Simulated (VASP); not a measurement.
# LaBRh3 (Pm-3m) in VASP: notebook

The runs below take LaBRh3 through single point, with r2SCAN.

Program: VASP 6.6.1. These are calculated values, not measurements. Logs are shortened: lines on timing, memory, paths and dates and some standing lists are left out, and cuts for length are marked.

**1. The cell of the first run**

Symmetry: Pm-3m, No. 221, cubic system. Conventional cell: a = 4.230 Å, b = 4.230 Å, c = 4.230 Å, α = 90.00°, β = 90.00°, γ = 90.00°. La (site symmetry m-3m) has 12 Rh at 2.99 Å and 8 B at 3.66 Å within 3.9 Å. B (site symmetry m-3m) has 6 Rh at 2.12 Å within 2.8 Å. Within 2.8 Å of Rh (site symmetry 4/mmm) lie 2 B at 2.12 Å.

**2. Single point, r2SCAN**

Input file POSCAR:

```
LaBRh3
1.0
    4.2304541800      0.0000000000      0.0000000000
    0.0000000000      4.2304541800      0.0000000000
    0.0000000000      0.0000000000      4.2304541800
La B Rh
1 1 3
Direct
    0.0000000000      0.0000000000      0.0000000000
    0.5000000000      0.5000000000      0.5000000000
    0.0000000000      0.5000000000      0.5000000000
    0.5000000000      0.0000000000      0.5000000000
    0.5000000000      0.5000000000      0.0000000000
```

Input file INCAR.step1:

```
PREC = Accurate
ENCUT = 520
ISMEAR = -1
SIGMA = 0.1
LREAL = F
LASPH = T
NELM = 100
NBANDS = 38
GGA = PE
ALGO = Normal
EDIFF = 1E-4
LWAVE = T
LCHARG = F
```

Input file INCAR.step2:

```
PREC = Accurate
ENCUT = 520
EDIFF = 1E-6
ISMEAR = -1
SIGMA = 0.1
LREAL = F
LASPH = T
NELM = 100
ALGO = Normal
ISIF = 2
LWAVE = F
LCHARG = T
METAGGA = R2SCAN
LMIXTAU = T
LELF = T
LVHAR = T
NBANDS = 38
ISTART = 1
```

Input file KPOINTS:

```
Automatic mesh
0
Gamma
  8 8 8
```

Potentials or basis: VASP PAW PBE potentials, release 64 (La, B, Rh_pv).

Launch:

```
> cat potpaw_PBE.64/La/POTCAR potpaw_PBE.64/B/POTCAR potpaw_PBE.64/Rh_pv/POTCAR > POTCAR
> cp INCAR.step1 INCAR
> mpirun -np 1 vasp_std > vasp.out
> cp INCAR.step2 INCAR
> mpirun -np 1 vasp_std > vasp.out
```

OUTCAR:

```text
PREC = Accurate
   ENCUT = 520
   EDIFF = 1E-6
   ISMEAR = -1
   LREAL = F
   LASPH = T
   NELM = 100
   ISIF = 2
   METAGGA = R2SCAN
   ISTART = 1

 ion  position               nearest neighbor table
   1  0.000  0.000  0.000-   3 2.99   4 2.99   5 2.99   3 2.99   4 2.99   3 2.99   5 2.99   3 2.99
                             4 2.99   5 2.99   4 2.99   5 2.99
   2  0.500  0.500  0.500-   3 2.12   4 2.12   5 2.12   5 2.12   4 2.12   3 2.12
   3  0.000  0.500  0.500-   2 2.12   2 2.12   4 2.99   5 2.99   1 2.99   5 2.99   1 2.99   4 2.99
                             1 2.99   1 2.99   4 2.99   5 2.99   5 2.99   4 2.99
   4  0.500  0.000  0.500-   2 2.12   2 2.12   3 2.99   5 2.99   1 2.99   5 2.99   1 2.99   3 2.99
                             5 2.99   5 2.99   1 2.99   3 2.99   1 2.99   3 2.99
   5  0.500  0.500  0.000-   2 2.12   2 2.12   3 2.99   4 2.99   1 2.99   3 2.99   4 2.99   1 2.99
                             4 2.99   4 2.99   1 2.99   3 2.99   3 2.99   1 2.99

  LATTYP: Found a simple cubic cell.
 ALAT       =     4.2304541800

  Lattice vectors:

 A1 = (   4.2304541800,   0.0000000000,   0.0000000000)
 A2 = (   0.0000000000,   4.2304541800,   0.0000000000)
 A3 = (   0.0000000000,   0.0000000000,   4.2304541800)

Analysis of symmetry for initial positions (statically):
=====================================================================
 Subroutine PRICEL returns:
 Original cell was already a primitive cell.

 Routine SETGRP: Setting up the symmetry group for a
 simple cubic supercell.

 Subroutine GETGRP returns: Found 48 space group operations
 (whereof 48 operations were pure point group operations)
 out of a pool of 48 trial point group operations.

The static configuration has the point symmetry O_h .

Analysis of symmetry for dynamics (positions and initial velocities):
=====================================================================
 Subroutine PRICEL returns:
 Original cell was already a primitive cell.

 Routine SETGRP: Setting up the symmetry group for a
 simple cubic supercell.

 Subroutine GETGRP returns: Found 48 space group operations
 (whereof 48 operations were pure point group operations)
 out of a pool of 48 trial point group operations.

The dynamic configuration has the point symmetry O_h .

 Subroutine INISYM returns: Found 48 space group operations
 (whereof 48 operations are pure point group operations),
 and found     1 'primitive' translations
[... 100 lines left out ...]
   NELM   =    100;   NELMIN=  2; NELMDL=  0     # of ELM steps
   EDIFF  = 0.1E-05   stopping-criterion for ELM
   LREAL  =      F    real-space projection
   EDIFFG = 0.1E-04   stopping-criterion for IOM
   NSW    =      0    number of steps for IOM
   IBRION =     -1    ionic relax: 0-MD 1-quasi-New 2-CG
   NFREE  =      0    steps in history (QN), initial steepest desc. (CG)
   ISIF   =      2    stress and relaxation
   ISYM   =      2    0-nonsym 1-usesym 2-fastsym
   POTIM  = 0.5000    time-step for ionic-motion
   TEBEG  =    0.0;   TEEND  =   0.0 temperature during run
   PSTRESS=    0.0 pullay stress
   NELECT =      59.0000    total number of electrons
   NUPDOWN=      -1.0000    fix difference up-down
   EMIN   =  10.00;   EMAX   =-10.00  energy-range for DOS
   EFERMI =   0.00;   METHOD = LEGACY
   ISMEAR =    -1;   SIGMA  =   0.10  broadening in eV -4-tet -1-fermi 0-gaus
   EFERMI_NEDOS =   21; number of points for ismear=-14 and -15
   IALGO  =     38    algorithm
   IMIX   =      4    mixing-type and parameters
     AMIX     =   0.40;   BMIX     =  1.00
     AMIX_MAG =   1.60;   BMIX_MAG =  1.00
  volume/ion in A,a.u.               =      15.14       102.19
  Fermi-wavevector in a.u.,A,eV,Ry     =   1.506509  2.846890 30.879381  2.269571
  Thomas-Fermi vector in A             =   2.617217
   LORBIT       =      0    0 simple, 1 ext, 2 COOP (PROOUT), +10 PAW based schemes
   METAGGA = R2SCAN    functional components
   LHFCALC =     F    Hartree Fock is set to
   AEXX    =    0.0000 exact exchange contribution
   IVDW    =     0    specifies the selected vdW correction
   LEPSILON=     F    determine dielectric tensor
   LRPA    =     F    only Hartree local field effects (RPA)
 non-spin polarized calculation
  energy-cutoff  :      520.00
  volume of cell :       75.71
 maximum number of plane-waves:      2064
 NGX is ok and might be reduce to    32
   NGX = 15   NGY = 15   NGZ = 15

 number of electron      58.9999955 magnetization

 Free energy of the ion-electron system (eV)
  ---------------------------------------------------
  ext. energy  EPLUGINS =         0.00000000
  ---------------------------------------------------
  free energy    TOTEN  =      -113.23058001 eV

  energy without entropy =     -113.13217373  energy(sigma->0) =     -113.18137687

 E-fermi :  10.5171     XC(G=0): -13.6124

 val. band max:       10.5116061333   @ k =   0.5000   0.3750   0.3750
 cond. band min:      10.5173736484   @ k =   0.2500   0.2500   0.1250
 fundamental gap:      0.0057675151
 Fermi energy:        10.5171364060

 k-point     1 :       0.0000    0.0000    0.0000
  band No.  band energies     occupation
      1     -37.1996      2.00000
      2     -37.1996      2.00000
      3     -37.1996      2.00000
      4     -36.7552      2.00000
      5     -36.7552      2.00000
      6     -36.7552      2.00000
[... 973 lines left out ...]
     37      14.5439      0.00000
     38      14.6316      0.00000

 [... further k-points ...]

------------------------ aborting loop because EDIFF is reached ----------------------------------------

  FORCE on cell =-STRESS in cart. coord.  units (eV):
  Direction    XX          YY          ZZ          XY          YZ          ZX
  --------------------------------------------------------------------------------------
  -------------------------------------------------------------------------------------
  Total        1.8585906      1.8585906      1.8585906     -0.0000000     -0.0000000      0.0000000
  in kB       39.3308506     39.3308506     39.3308506     -0.0000000     -0.0000000      0.0000000
  external PRESSURE =      39.3308506 kB  Pullay stress =       0.0000000 kB

 VOLUME and BASIS-vectors are now :
 -----------------------------------------------------------------------------
  energy-cutoff  :      520.00
  volume of cell :       75.71
      direct lattice vectors                 reciprocal lattice vectors
     4.230454180  0.000000000  0.000000000     0.236381239  0.000000000  0.000000000
     0.000000000  4.230454180  0.000000000     0.000000000  0.236381239  0.000000000
     0.000000000  0.000000000  4.230454180     0.000000000  0.000000000  0.236381239

 POSITION                                       TOTAL-FORCE (eV/Angst)
 -----------------------------------------------------------------------------------
      0.00000      0.00000      0.00000         0.000000      0.000000      0.000000
      2.11523      2.11523      2.11523         0.000000      0.000000      0.000000
      0.00000      2.11523      2.11523         0.000000      0.000000      0.000000
      2.11523      0.00000      2.11523         0.000000      0.000000      0.000000
      2.11523      2.11523      0.00000         0.000000      0.000000      0.000000
 -----------------------------------------------------------------------------------
    total drift:                                0.000000     -0.000000     -0.000000

  FREE ENERGIE OF THE ION-ELECTRON SYSTEM (eV)
  ---------------------------------------------------
  free  energy   TOTEN  =      -113.2305800053 eV

  energy  without entropy=     -113.1321737269  energy(sigma->0) =     -113.18137687
```

OSZICAR.step1:

```text
N       E                     dE             d eps       ncg     rms          rms(c)
DAV:   1     0.631662300309E+03    0.63166E+03   -0.31616E+04  3652   0.238E+03
DAV:   2     0.391093257282E+02   -0.59255E+03   -0.55917E+03  2746   0.524E+02
DAV:   3    -0.338954824759E+02   -0.73005E+02   -0.66384E+02  3458   0.153E+02
DAV:   4    -0.396329014304E+02   -0.57374E+01   -0.56370E+01  4914   0.465E+01
DAV:   5    -0.397875227046E+02   -0.15462E+00   -0.15421E+00  3922   0.590E+00    0.210E+01
DAV:   6    -0.378641582873E+02    0.19234E+01   -0.41069E+01  3818   0.400E+01    0.824E+00
DAV:   7    -0.368241300280E+02    0.10400E+01   -0.84619E+00  4202   0.202E+01    0.447E+00
DAV:   8    -0.368124941581E+02    0.11636E-01   -0.46013E-01  4528   0.403E+00    0.163E+00
DAV:   9    -0.368029373551E+02    0.95568E-02   -0.63115E-02  4086   0.181E+00    0.447E-01
DAV:  10    -0.368045244022E+02   -0.15870E-02   -0.58714E-03  3800   0.447E-01    0.120E-01
DAV:  11    -0.368051949222E+02   -0.67052E-03   -0.22709E-03  3836   0.209E-01    0.825E-02
DAV:  12    -0.368054126845E+02   -0.21776E-03   -0.51117E-04  3156   0.106E-01    0.480E-02
DAV:  13    -0.368054885398E+02   -0.75855E-04   -0.39749E-04  3298   0.962E-02
   1 F= -.36805489E+02 E0= -.36754034E+02  d E =-.102910E+00
```

It took 7.8 min on 1 thread of Oxide Virtual Turin-like, shared host; peak memory 0.23 GiB.

Results:

```yaml
Free_energy: -113.2306 eV
Pressure: 3.9 GPa
Band_gap_on_the_k_mesh: zero (an odd number of electrons rules out a gap without spin polarisation)
```

Levels at points of the mesh, in eV from the Fermi level:
```tsv
k point	band 25	band 26	band 27	band 28	band 29	band 30	band 31	band 32	band 33	band 34
(0.00, 0.00, 0.00)	-1.38	-0.61	-0.61	-0.61	0.14	0.25	0.25	0.25	3.69	3.69
(0.50, 0.00, 0.00)	-1.63	-1.26	-1.26	-1.11	-0.87	0.26	1.84	1.84	3.44	3.69
(0.50, 0.50, 0.00)	-1.72	-1.72	-1.55	-1.28	-1.16	-0.35	1.76	1.76	3.50	3.50
(0.50, 0.50, 0.50)	-1.50	-1.50	0.04	0.04	0.04	2.21	2.21	2.21	2.95	2.95
```

Caveat: the cell stands under pressure; the PAW data sets were made with another functional, which shifts forces and pressure a little; spin-orbit coupling is left out, which moves the levels of the heavy elements.

**3. Single point, r2SCAN**

This run uses another cell than the first one, of 15.45 Å³/atom.

POSCAR: that of step 2 with these lines changed.

```diff
@@ -2,5 +2,5 @@
 1.0
-    4.2304541800      0.0000000000      0.0000000000
-    0.0000000000      4.2304541800      0.0000000000
-    0.0000000000      0.0000000000      4.2304541800
+    4.2590391924      0.0000000000      0.0000000000
+    0.0000000000      4.2590391924      0.0000000000
+    0.0000000000      0.0000000000      4.2590391924
 La B Rh
```

Input file INCAR.step1:

```
SYSTEM = LaBRh3
  PREC = Accurate
  ENCUT = 520
  ISMEAR = -1
  SIGMA = 0.1
  LREAL = .FALSE.
  LASPH = .TRUE.
  NELM = 80
  NBANDS = 38
  GGA = PE
  ALGO = Normal
  EDIFF = 1E-4
  LWAVE = .TRUE.
  LCHARG = .FALSE.
```

Input file INCAR.step2:

```
SYSTEM = LaBRh3
  PREC = Accurate
  ENCUT = 520
  EDIFF = 1E-6
  ISMEAR = -1
  SIGMA = 0.1
  LREAL = .FALSE.
  LASPH = .TRUE.
  NELM = 80
  ALGO = Normal
  ISIF = 2
  LWAVE = .FALSE.
  LCHARG = .TRUE.
  METAGGA = R2SCAN
  LMIXTAU = .TRUE.
  LELF = .TRUE.
  LVHAR = .TRUE.
  NBANDS = 38
  ISTART = 1
```

Input file KPOINTS:

```
regular mesh
0
G
  8 8 8
  0 0 0
```

Potentials or basis: VASP PAW PBE potentials, release 64 (La, B, Rh_pv).

Launch:

```
> cat potpaw_PBE.64/La/POTCAR potpaw_PBE.64/B/POTCAR potpaw_PBE.64/Rh_pv/POTCAR > POTCAR
> cp INCAR.step1 INCAR
> mpirun -np 1 vasp_std > vasp.out
> cp INCAR.step2 INCAR
> mpirun -np 1 vasp_std > vasp.out
```

It took 6.4 min on 1 thread of Oxide Virtual Turin-like, shared host; peak memory 0.22 GiB.

It converged, with:

```yaml
Free_energy: -113.2508 eV
Pressure: 0.2 GPa
Band_gap_on_the_k_mesh: zero (an odd number of electrons rules out a gap without spin polarisation)
```

Levels at points of the mesh, in eV from the Fermi level:
```tsv
k point	band 25	band 26	band 27	band 28	band 29	band 30	band 31	band 32	band 33	band 34
(0.00, 0.00, 0.00)	-1.34	-0.59	-0.59	-0.59	0.14	0.24	0.24	0.24	3.63	3.63
(0.50, 0.00, 0.00)	-1.58	-1.23	-1.23	-1.13	-0.85	0.25	1.81	1.81	3.38	3.63
(0.50, 0.50, 0.00)	-1.71	-1.71	-1.49	-1.24	-1.12	-0.32	1.70	1.70	3.46	3.46
(0.50, 0.50, 0.50)	-1.46	-1.46	0.04	0.04	0.04	2.15	2.15	2.15	2.88	2.88
```

Caveat: the PAW data sets were made with another functional, which shifts forces and pressure a little; spin-orbit coupling is left out, which moves the levels of the heavy elements.

**4. Single point, r2SCAN**

This run uses another cell than the first one, of 15.45 Å³/atom.

POSCAR: that of step 3 with these lines changed.

```diff
@@ -2,5 +2,5 @@
 1.0
-    4.2590391924      0.0000000000      0.0000000000
-    0.0000000000      4.2590391924      0.0000000000
-    0.0000000000      0.0000000000      4.2590391924
+    4.2590391900      0.0000000000      0.0000000000
+    0.0000000000      4.2590391900      0.0000000000
+    0.0000000000      0.0000000000      4.2590391900
 La B Rh
```

Input file INCAR.step1:

```
SYSTEM = LaBRh3
PREC     = Accurate       ! precision mode
ENCUT    = 520            ! plane-wave cutoff, eV
ISMEAR   = -1             ! smearing method
SIGMA    = 0.1            ! smearing width, eV
LREAL    = .False.        ! projectors in reciprocal space
LASPH    = .True.         ! aspherical terms in the spheres
NELM     = 60             ! most SCF steps
NBANDS   = 38             ! bands
GGA      = PE             ! functional
ALGO     = Normal         ! electronic algorithm
EDIFF    = 1E-4           ! SCF threshold, eV
LWAVE    = .True.         ! write WAVECAR
LCHARG   = .False.        ! write CHGCAR
```

Input file INCAR.step2:

```
SYSTEM = LaBRh3
PREC     = Accurate       ! precision mode
ENCUT    = 520            ! plane-wave cutoff, eV
EDIFF    = 1E-6           ! SCF threshold, eV
ISMEAR   = -1             ! smearing method
SIGMA    = 0.1            ! smearing width, eV
LREAL    = .False.        ! projectors in reciprocal space
LASPH    = .True.         ! aspherical terms in the spheres
NELM     = 60             ! most SCF steps
ALGO     = Normal         ! electronic algorithm
ISIF     = 2              ! what is computed and relaxed
LWAVE    = .False.        ! write WAVECAR
LCHARG   = .False.        ! write CHGCAR
METAGGA  = R2SCAN         ! meta-GGA
LMIXTAU  = .True.       
NBANDS   = 38             ! bands
ISTART   = 1
```

Input file KPOINTS:

```
regular mesh
0
Gamma
  8 8 8
  0 0 0
```

Launch:

```
> cat potpaw_PBE.64/La/POTCAR potpaw_PBE.64/B/POTCAR potpaw_PBE.64/Rh_pv/POTCAR > POTCAR
> cp INCAR.step1 INCAR
> mpirun -np 1 vasp_std > vasp.out
> cp INCAR.step2 INCAR
> mpirun -np 1 vasp_std > vasp.out
```

Wall time 6.9 min (1 thread of Oxide Virtual Turin-like, shared host); peak memory 0.23 GiB.

It converged, with:

- Free energy: -113.2508 eV
- Pressure: 0.2 GPa
- Band gap on the k mesh: zero (an odd number of electrons rules out a gap without spin polarisation)

Levels at points of the mesh, in eV from the Fermi level:
```csv
k point,band 27,band 28,band 29,band 30,band 31,band 32
"(0.00, 0.00, 0.00)",-0.59,-0.59,0.14,0.24,0.24,0.24
"(0.50, 0.00, 0.00)",-1.23,-1.13,-0.85,0.25,1.81,1.81
"(0.50, 0.50, 0.00)",-1.49,-1.24,-1.12,-0.32,1.70,1.70
"(0.50, 0.50, 0.50)",0.04,0.04,0.04,2.15,2.15,2.15
```

Caveat: the PAW data sets were made with another functional, which shifts forces and pressure a little; spin-orbit coupling is left out, which moves the levels of the heavy elements.

**5. Single point, r2SCAN**

This run uses another cell than the first one, of 15.76 Å³/atom.

POSCAR: that of step 4 with these lines changed.

```diff
@@ -2,5 +2,5 @@
 1.0
-    4.2590391900      0.0000000000      0.0000000000
-    0.0000000000      4.2590391900      0.0000000000
-    0.0000000000      0.0000000000      4.2590391900
+    4.2872455700      0.0000000000      0.0000000000
+    0.0000000000      4.2872455700      0.0000000000
+    0.0000000000      0.0000000000      4.2872455700
 La B Rh
```

Input file INCAR.step1:

```
  PREC = Accurate
  ENCUT = 520
  ISMEAR = -1
  SIGMA = 0.1
  LREAL = F
  LASPH = T
  NELM = 80
  NBANDS = 38
  GGA = PE
  ALGO = Normal
  EDIFF = 1E-4
  LWAVE = T
  LCHARG = F
```

Input file INCAR.step2:

```
  PREC = Accurate
  ENCUT = 520
  EDIFF = 1E-6
  ISMEAR = -1
  SIGMA = 0.1
  LREAL = F
  LASPH = T
  NELM = 80
  ALGO = Normal
  ISIF = 2
  LWAVE = F
  LCHARG = F
  METAGGA = R2SCAN
  LMIXTAU = T
  NBANDS = 38
  ISTART = 1
```

Input file KPOINTS:

```
Automatic mesh
0
Gamma
  8 8 8
```

Launch:

```
> cat potpaw_PBE.64/La/POTCAR potpaw_PBE.64/B/POTCAR potpaw_PBE.64/Rh_pv/POTCAR > POTCAR
> cp INCAR.step1 INCAR
> mpirun -np 1 vasp_std > vasp.out
> cp INCAR.step2 INCAR
> mpirun -np 1 vasp_std > vasp.out
```

It took 5.5 min on 1 thread of Oxide Virtual Turin-like, shared host; peak memory 0.23 GiB.

It converged, with:

```yaml
Free_energy: -113.2368 eV
Pressure: -3.2 GPa
Band_gap_on_the_k_mesh: zero (an odd number of electrons rules out a gap without spin polarisation)
```

Levels at points of the mesh, in eV from the Fermi level:
```
           k point  band 25  band 26  band 27  band 28  band 29  band 30  band 31  band 32  band 33  band 34
(0.00, 0.00, 0.00)    -1.31    -0.56    -0.56    -0.56     0.14     0.23     0.23     0.23     3.58     3.58
(0.50, 0.00, 0.00)    -1.54    -1.20    -1.20    -1.13    -0.82     0.24     1.79     1.79     3.33     3.56
(0.50, 0.50, 0.00)    -1.69    -1.69    -1.44    -1.20    -1.08    -0.30     1.64     1.64     3.42     3.42
(0.50, 0.50, 0.50)    -1.41    -1.41     0.04     0.04     0.04     2.10     2.10     2.10     2.82     2.82
```

Caveat: the cell stands under tension; the PAW data sets were made with another functional, which shifts forces and pressure a little; spin-orbit coupling is left out, which moves the levels of the heavy elements.

**6. Summary**

```tsv
cell	gap on the mesh (eV)	pressure (GPa)
a = 4.230 Å, 5 atoms	none	3.9
a = 4.259 Å, 5 atoms	none	0.2
a = 4.287 Å, 5 atoms	none	-3.2
```

Alike in all rows: task single point; level r2SCAN; potentials or basis VASP PAW PBE potentials, release 64 (La, B, Rh_pv); no spin polarisation; k mesh 8 × 8 × 8; cutoff (eV) 520; smearing fermi-dirac 0.1 eV.

Caveats: the PAW data sets were made with another functional, which shifts forces and pressure a little; spin-orbit coupling is left out, which moves the levels of the heavy elements; the cell stands under pressure (at least some runs); the cell stands under tension (at least some runs).

Absolute energies hang on the potentials; compare differences alone.

The gap in the log of VASP goes by the Fermi energy; the results here count the filled bands.